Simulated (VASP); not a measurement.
# LuSi2Os2 (I4/mmm) in VASP: single point with r2SCAN

Aim: the single point of LuSi2Os2 with r2SCAN.

Program: VASP 6.6.1. These are calculated values, not measurements. Logs are shortened: lines on timing, memory, paths and dates and some standing lists are left out, and cuts for length are marked.

**1. The cell of the first run**

Symmetry: I4/mmm, No. 139, tetragonal system. The conventional cell has a = 4.171 Å, b = 4.171 Å, c = 9.693 Å, α = 90.00°, β = 90.00°, γ = 90.00°. Os (site symmetry -4m2) has 4 Si at 2.39 Å and 4 Os at 2.95 Å and 4 Lu at 3.20 Å within 3.2 Å. Within 4.2 Å of Lu (site symmetry 4/mmm) lie 8 Os at 3.20 Å and 10 Si at 3.20 to 3.60 Å and 4 Lu at 4.17 Å. Si (site symmetry 4mm) has 4 Os at 2.39 Å and 1 Si at 2.50 Å within 3.2 Å.

**2. Single point, r2SCAN**

Input file POSCAR:

```
LuSi2Os2
1.0
    0.0000000000      4.1712190000      0.0000002152
    4.1712190000      0.0000000000      0.0000002152
    2.0856097500      2.0856097500     -4.8465597848
Os Lu Si
2 1 2
Direct
    0.7500000000      0.2500000000      0.5000000000
    0.2500000000      0.7500000000      0.5000000000
    0.0000000000      0.0000000000      0.0000000000
    0.3708876434      0.3708876434      0.2582247132
    0.6291123566      0.6291123566      0.7417752868
```

Input file INCAR.step1:

```
SYSTEM = LuSi2Os2
ALGO     = Normal         ! electronic algorithm
EDIFF    = 1E-4           ! SCF threshold, eV
ENCUT    = 520            ! plane-wave cutoff, eV
GGA      = PE             ! functional
ISMEAR   = -1             ! smearing method
LASPH    = .TRUE.         ! aspherical terms in the spheres
LCHARG   = .FALSE.        ! write CHGCAR
LREAL    = .FALSE.        ! projectors in reciprocal space
LWAVE    = .TRUE.         ! write WAVECAR
NBANDS   = 32             ! bands
NELM     = 100            ! most SCF steps
PREC     = Accurate       ! precision mode
SIGMA    = 0.0775         ! smearing width, eV
```

Input file INCAR.step2:

```
SYSTEM = LuSi2Os2
ALGO     = Normal         ! electronic algorithm
EDIFF    = 1E-7           ! SCF threshold, eV
ENCUT    = 520            ! plane-wave cutoff, eV
ISIF     = 2              ! what is computed and relaxed
ISMEAR   = -1             ! smearing method
ISTART   = 1            
LASPH    = .TRUE.         ! aspherical terms in the spheres
LCHARG   = .FALSE.        ! write CHGCAR
LMIXTAU  = .TRUE.       
LREAL    = .FALSE.        ! projectors in reciprocal space
LWAVE    = .FALSE.        ! write WAVECAR
METAGGA  = R2SCAN         ! meta-GGA
NBANDS   = 32             ! bands
NELM     = 100            ! most SCF steps
PREC     = Accurate       ! precision mode
SIGMA    = 0.0775         ! smearing width, eV
```

Input file KPOINTS:

```
k-points
0
G
  7 7 7
  0 0 0
```

Potentials or basis: VASP PAW PBE potentials, release 64 (Os, Lu, Si).

Command:

```bash
$ cat potpaw_PBE.64/Os/POTCAR potpaw_PBE.64/Lu/POTCAR potpaw_PBE.64/Si/POTCAR > POTCAR
$ cp INCAR.step1 INCAR
$ mpirun -np 1 vasp_std > vasp.out
$ cp INCAR.step2 INCAR
$ mpirun -np 1 vasp_std > vasp.out
```

OUTCAR:

```text
SYSTEM = LuSi2Os2
   EDIFF = 1E-7
   ENCUT = 520
   ISIF = 2
   ISMEAR = -1
   ISTART = 1
   LASPH = .TRUE.
   LREAL = .FALSE.
   METAGGA = R2SCAN
   NELM = 100
   PREC = Accurate

 ion  position               nearest neighbor table
   1  0.750  0.250  0.500-   4 2.39   5 2.39   4 2.39   5 2.39   2 2.95   2 2.95   2 2.95   2 2.95
                             3 3.20   3 3.20   3 3.20   3 3.20
   2  0.250  0.750  0.500-   4 2.39   5 2.39   4 2.39   5 2.39   1 2.95   1 2.95   1 2.95   1 2.95
                             3 3.20   3 3.20   3 3.20   3 3.20
   3  0.000  0.000  0.000-   1 3.20   2 3.20   1 3.20   2 3.20   1 3.20   2 3.20   1 3.20   2 3.20
                             4 3.20   5 3.20   5 3.20   4 3.20   5 3.20   4 3.20   5 3.20   4 3.20
   4  0.371  0.371  0.258-   1 2.39   2 2.39   2 2.39   1 2.39   5 2.50   3 3.20   3 3.20   3 3.20
                             3 3.20
   5  0.629  0.629  0.742-   1 2.39   2 2.39   2 2.39   1 2.39   4 2.50   3 3.20   3 3.20   3 3.20
                             3 3.20

  LATTYP: Found a body centered tetragonal cell.
 ALAT       =     4.1712190000
 C/A-ratio  =     2.3238098983

  Lattice vectors:

 A1 = (  -2.0856097500,   2.0856092500,   4.8465600000)
 A2 = (   2.0856092500,  -2.0856097500,   4.8465600000)
 A3 = (   2.0856097500,   2.0856097500,  -4.8465597848)

Analysis of symmetry for initial positions (statically):
=====================================================================
 Subroutine PRICEL returns:
 Original cell was already a primitive cell.

 Routine SETGRP: Setting up the symmetry group for a
 body centered tetragonal supercell.

 Subroutine GETGRP returns: Found 16 space group operations
 (whereof 16 operations were pure point group operations)
 out of a pool of 16 trial point group operations.

The static configuration has the point symmetry D_4h.

Analysis of symmetry for dynamics (positions and initial velocities):
=====================================================================
 Subroutine PRICEL returns:
 Original cell was already a primitive cell.

 Routine SETGRP: Setting up the symmetry group for a
 body centered tetragonal supercell.

 Subroutine GETGRP returns: Found 16 space group operations
 (whereof 16 operations were pure point group operations)
 out of a pool of 16 trial point group operations.

The dynamic configuration has the point symmetry D_4h.

 Subroutine INISYM returns: Found 16 space group operations
 (whereof 16 operations are pure point group operations),
 and found     1 'primitive' translations

----------------------------------------------------------------------------------------

                                     Primitive cell

  volume of cell :      84.3256

  direct lattice vectors                    reciprocal lattice vectors
     0.000000000  4.171219000  0.000000215    -0.000000005  0.239738066  0.103165969
     4.171219000  0.000000000  0.000000215     0.239738066 -0.000000005  0.103165969
     2.085609750  2.085609750 -4.846559785     0.000000011  0.000000011 -0.206331914

  length of vectors
     4.171219000  4.171219000  5.673506659     0.260993406  0.260993406  0.206331914

  position of ions in fractional coordinates (direct lattice)
     0.750000000  0.250000000  0.500000000
     0.250000000  0.750000000  0.500000000
     0.000000000  0.000000000  0.000000000
     0.370887643  0.370887643  0.258224713
     0.629112357  0.629112357  0.741775287

  ion indices of the primitive-cell ions
   primitive index   ion index
                 1           1
                 2           2
                 3           3
                 4           4
                 5           5

----------------------------------------------------------------------------------------

 KPOINTS: k-points

Automatic generation of k-mesh.
 Grid dimensions read from file:
 generate k-points for:    7    7    7

 Generating k-lattice:

  Cartesian coordinates                     Fractional coordinates (reciprocal lattice)
    -0.000000001  0.034248295  0.014737996     0.142857143 -0.000000000  0.000000000
     0.034248295 -0.000000001  0.014737996    -0.000000000  0.142857143  0.000000000
     0.000000002  0.000000002 -0.029475988     0.000000000  0.000000000  0.142857143

  Length of vectors
     0.037284772  0.037284772  0.029475988

  Shift w.r.t. Gamma in fractional coordinates (k-lattice)
     0.000000000  0.000000000  0.000000000

 Subroutine IBZKPT returns following result:
 ===========================================

 Found     40 irreducible k-points:

 Following reciprocal coordinates:
            Coordinates               Weight
  0.000000  0.000000  0.000000      1.000000
  0.142857  0.000000 -0.000000      8.000000
  0.285714  0.000000 -0.000000      8.000000
  0.428571  0.000000 -0.000000      8.000000
  0.142857  0.142857  0.000000      8.000000
  0.285714  0.142857  0.000000     16.000000
[... 16 lines left out ...]
  0.285714  0.285714  0.142857      8.000000
  0.428571  0.285714  0.142857     16.000000
 [... further k-points ...]
   k-points           NKPTS =     40   k-points in BZ     NKDIM =     40   number of bands    NBANDS=     32
   number of dos      NEDOS =    301   number of ions     NIONS =      5
   total plane-waves  NPLWV =  43008
   dimension x,y,z NGX =    32 NGY =   32 NGZ =   42
   dimension x,y,z NGXF=    64 NGYF=   64 NGZF=   84
   ions per type =               2   1   2
   NGX,Y,Z   is equivalent  to a cutoff of  12.75, 12.75, 12.31 a.u.
   NGXF,Y,Z  is equivalent  to a cutoff of  25.51, 25.51, 24.61 a.u.
 SYSTEM =  LuSi2Os2
   PREC   = accura    normal or accurate (medium, high low for compatibility)
   ISTART =      1    job   : 0-new  1-cont  2-samecut
   ICHARG =      0    charge: 1-file 2-atom 10-const
   ISPIN  =      1    spin polarized calculation?
   LNONCOLLINEAR =      F non collinear calculations
   LSORBIT =      F    spin-orbit coupling
   LASPH  =      T    aspherical Exc in radial PAW
   ENCUT  =  520.0 eV  38.22 Ry    6.18 a.u.   7.76  7.76 10.55*2*pi/ulx,y,z
   NELM   =    100;   NELMIN=  2; NELMDL=  0     # of ELM steps
   EDIFF  = 0.1E-06   stopping-criterion for ELM
   LREAL  =      F    real-space projection
   EDIFFG = 0.1E-05   stopping-criterion for IOM
   NSW    =      0    number of steps for IOM
   IBRION =     -1    ionic relax: 0-MD 1-quasi-New 2-CG
   NFREE  =      0    steps in history (QN), initial steepest desc. (CG)
   ISIF   =      2    stress and relaxation
   ISYM   =      2    0-nonsym 1-usesym 2-fastsym
   POTIM  = 0.5000    time-step for ionic-motion
   TEBEG  =    0.0;   TEEND  =   0.0 temperature during run
   PSTRESS=    0.0 pullay stress
   NELECT =      49.0000    total number of electrons
   NUPDOWN=      -1.0000    fix difference up-down
   EMIN   =  10.00;   EMAX   =-10.00  energy-range for DOS
   EFERMI =   0.00;   METHOD = LEGACY
   ISMEAR =    -1;   SIGMA  =   0.08  broadening in eV -4-tet -1-fermi 0-gaus
   EFERMI_NEDOS =   21; number of points for ismear=-14 and -15
   IALGO  =     38    algorithm
   IMIX   =      4    mixing-type and parameters
     AMIX     =   0.40;   BMIX     =  1.00
     AMIX_MAG =   1.60;   BMIX_MAG =  1.00
  volume/ion in A,a.u.               =      16.87       113.81
  Fermi-wavevector in a.u.,A,eV,Ry     =   1.366114  2.581581 25.392117  1.866268
  Thomas-Fermi vector in A             =   2.492283
   LORBIT       =      0    0 simple, 1 ext, 2 COOP (PROOUT), +10 PAW based schemes
   METAGGA = R2SCAN    functional components
   LHFCALC =     F    Hartree Fock is set to
   AEXX    =    0.0000 exact exchange contribution
   IVDW    =     0    specifies the selected vdW correction
   LEPSILON=     F    determine dielectric tensor
   LRPA    =     F    only Hartree local field effects (RPA)
 non-spin polarized calculation
  energy-cutoff  :      520.00
  volume of cell :       84.33
 maximum number of plane-waves:      2285
   NGX = 15   NGY = 15   NGZ = 21

 number of electron      49.0000004 magnetization

 Free energy of the ion-electron system (eV)
  ---------------------------------------------------
  ext. energy  EPLUGINS =         0.00000000
  ---------------------------------------------------
  free energy    TOTEN  =      -165.35672364 eV

  energy without entropy =     -165.30578920  energy(sigma->0) =     -165.33125642

 E-fermi :   6.7192     XC(G=0): -12.9258

 val. band max:        6.6775297942   @ k =  -0.1429   0.0000   0.2857
 cond. band min:       6.7307008966   @ k =   0.1429   0.1429   0.0000
 fundamental gap:      0.0531711024
 Fermi energy:         6.7191995277

 k-point     1 :       0.0000    0.0000    0.0000
  band No.  band energies     occupation
      1     -51.2903      2.00000
      2     -21.3246      2.00000
      3     -21.3245      2.00000
      4     -21.1809      2.00000
      5      -5.1004      2.00000
      6      -1.4929      2.00000
[... 24 lines left out ...]
     31      11.1772      0.00000
     32      11.3356      0.00000

 k-point     2 :       0.1429    0.0000   -0.0000
  band No.  band energies     occupation
      1     -51.2901      2.00000
      2     -21.3322      2.00000
      3     -21.3237      2.00000
      4     -21.1808      2.00000
      5      -4.8618      2.00000
      6      -1.4919      2.00000
[... 24 lines left out ...]
     31      11.6852      0.00000
     32      12.1292      0.00000

 k-point     3 :       0.2857    0.0000   -0.0000
  band No.  band energies     occupation
      1     -51.2898      2.00000
      2     -21.3494      2.00000
      3     -21.3217      2.00000
      4     -21.1806      2.00000
      5      -4.2102      2.00000
      6      -1.5711      2.00000
[... 24 lines left out ...]
     31      12.1848      0.00000
     32      12.9108      0.00000

 k-point     4 :       0.4286    0.0000   -0.0000
  band No.  band energies     occupation
      1     -51.2896      2.00000
      2     -21.3630      2.00000
      3     -21.3201      2.00000
      4     -21.1804      2.00000
      5      -3.4173      2.00000
      6      -1.8855      2.00000
[... 24 lines left out ...]
     31      12.0601      0.00000
     32      12.2003      0.00000

 k-point     5 :       0.1429    0.1429    0.0000
  band No.  band energies     occupation
      1     -51.2900      2.00000
      2     -21.3319      2.00000
      3     -21.3305      2.00000
      4     -21.1813      2.00000
      5      -4.5705      2.00000
      6      -1.6148      2.00000
[... 584 lines left out ...]
     31      11.8724      0.00000
     32      12.5358      0.00000

 k-point    22 :      -0.1429    0.0000    0.1429
  band No.  band energies     occupation
      1     -51.2901      2.00000
      2     -21.3319      2.00000
      3     -21.3233      2.00000
      4     -21.1835      2.00000
      5      -4.5975      2.00000
      6      -1.9998      2.00000
[... 24 lines left out ...]
     31      11.9510      0.00000
     32      12.0098      0.00000

 k-point    23 :       0.2857    0.2857    0.1429
  band No.  band energies     occupation
      1     -51.2895      2.00000
      2     -21.3473      2.00000
      3     -21.3444      2.00000
      4     -21.1785      2.00000
      5      -3.6272      2.00000
      6      -1.2354      2.00000
[... 24 lines left out ...]
     31      11.7077      0.00000
     32      12.3099      0.00000

 k-point    24 :       0.4286    0.2857    0.1429
  band No.  band energies     occupation
      1     -51.2892      2.00000
      2     -21.3591      2.00000
      3     -21.3438      2.00000
      4     -21.1779      2.00000
      5      -3.0870      2.00000
      6      -1.3375      2.00000
[... 24 lines left out ...]
     31      11.6342      0.00000
     32      12.3035      0.00000

 [... further k-points ...]

------------------------ aborting loop because EDIFF is reached ----------------------------------------

  FORCE on cell =-STRESS in cart. coord.  units (eV):
  Direction    XX          YY          ZZ          XY          YZ          ZX
  --------------------------------------------------------------------------------------
  -------------------------------------------------------------------------------------
  Total       -2.2620283     -2.2620283     -3.7794819     -0.0000000      0.0000001      0.0000001
  in kB      -42.9782816    -42.9782816    -71.8097269     -0.0000000      0.0000015      0.0000015
  external PRESSURE =     -52.5887633 kB  Pullay stress =       0.0000000 kB

 VOLUME and BASIS-vectors are now :
 -----------------------------------------------------------------------------
  energy-cutoff  :      520.00
  volume of cell :       84.33
      direct lattice vectors                 reciprocal lattice vectors
     0.000000000  4.171219000  0.000000215    -0.000000005  0.239738066  0.103165969
     4.171219000  0.000000000  0.000000215     0.239738066 -0.000000005  0.103165969
     2.085609750  2.085609750 -4.846559785     0.000000011  0.000000011 -0.206331914

 POSITION                                       TOTAL-FORCE (eV/Angst)
 -----------------------------------------------------------------------------------
      2.08561      4.17122     -2.42328         0.000000      0.000000      0.000000
      4.17122      2.08561     -2.42328        -0.000000     -0.000000     -0.000000
      0.00000      0.00000      0.00000        -0.000000      0.000000      0.000000
      2.08561      2.08561     -1.25150        -0.000000     -0.000000      0.063796
      4.17122      4.17122     -3.59506         0.000000      0.000000     -0.063796
 -----------------------------------------------------------------------------------
    total drift:                                0.000000     -0.000000     -0.000000

  FREE ENERGIE OF THE ION-ELECTRON SYSTEM (eV)
  ---------------------------------------------------
  free  energy   TOTEN  =      -165.3567236368 eV

  energy  without entropy=     -165.3057891981  energy(sigma->0) =     -165.33125642
```

It took 15 min on 1 thread of AMD EPYC 7R13, shared host; peak memory 0.27 GiB.

What came out:

| Quantity | Value |
| --- | --- |
| Free energy | -165.3567 eV |
| Pressure | -5.3 GPa |
| Largest force | 0.064 eV/Å |

Forces on the atoms (eV/Å):
```
Os   0.000  0.000  0.000
Os   0.000  0.000  0.000
Lu   0.000  0.000  0.000
Si   0.000  0.000  0.064
Si   0.000  0.000 -0.064
```

Stress tensor (GPa, compression positive):
```
-4.30  0.00  0.00
 0.00 -4.30  0.00
 0.00  0.00 -7.18
```

Levels at points of the mesh, in eV from the Fermi level:
| k point | band 20 | band 21 | band 22 | band 23 | band 24 | band 25 | band 26 | band 27 | band 28 | band 29 |
| --- | --- | --- | --- | --- | --- | --- | --- | --- | --- | --- |
| (0.00, 0.00, 0.00) | -2.00 | -1.08 | -0.96 | -0.32 | -0.32 | -0.07 | 0.40 | 2.51 | 3.60 | 3.63 |

Caveat: the PAW data sets were made with another functional, which shifts forces and pressure a little; spin-orbit coupling is left out, which moves the levels of the heavy elements.
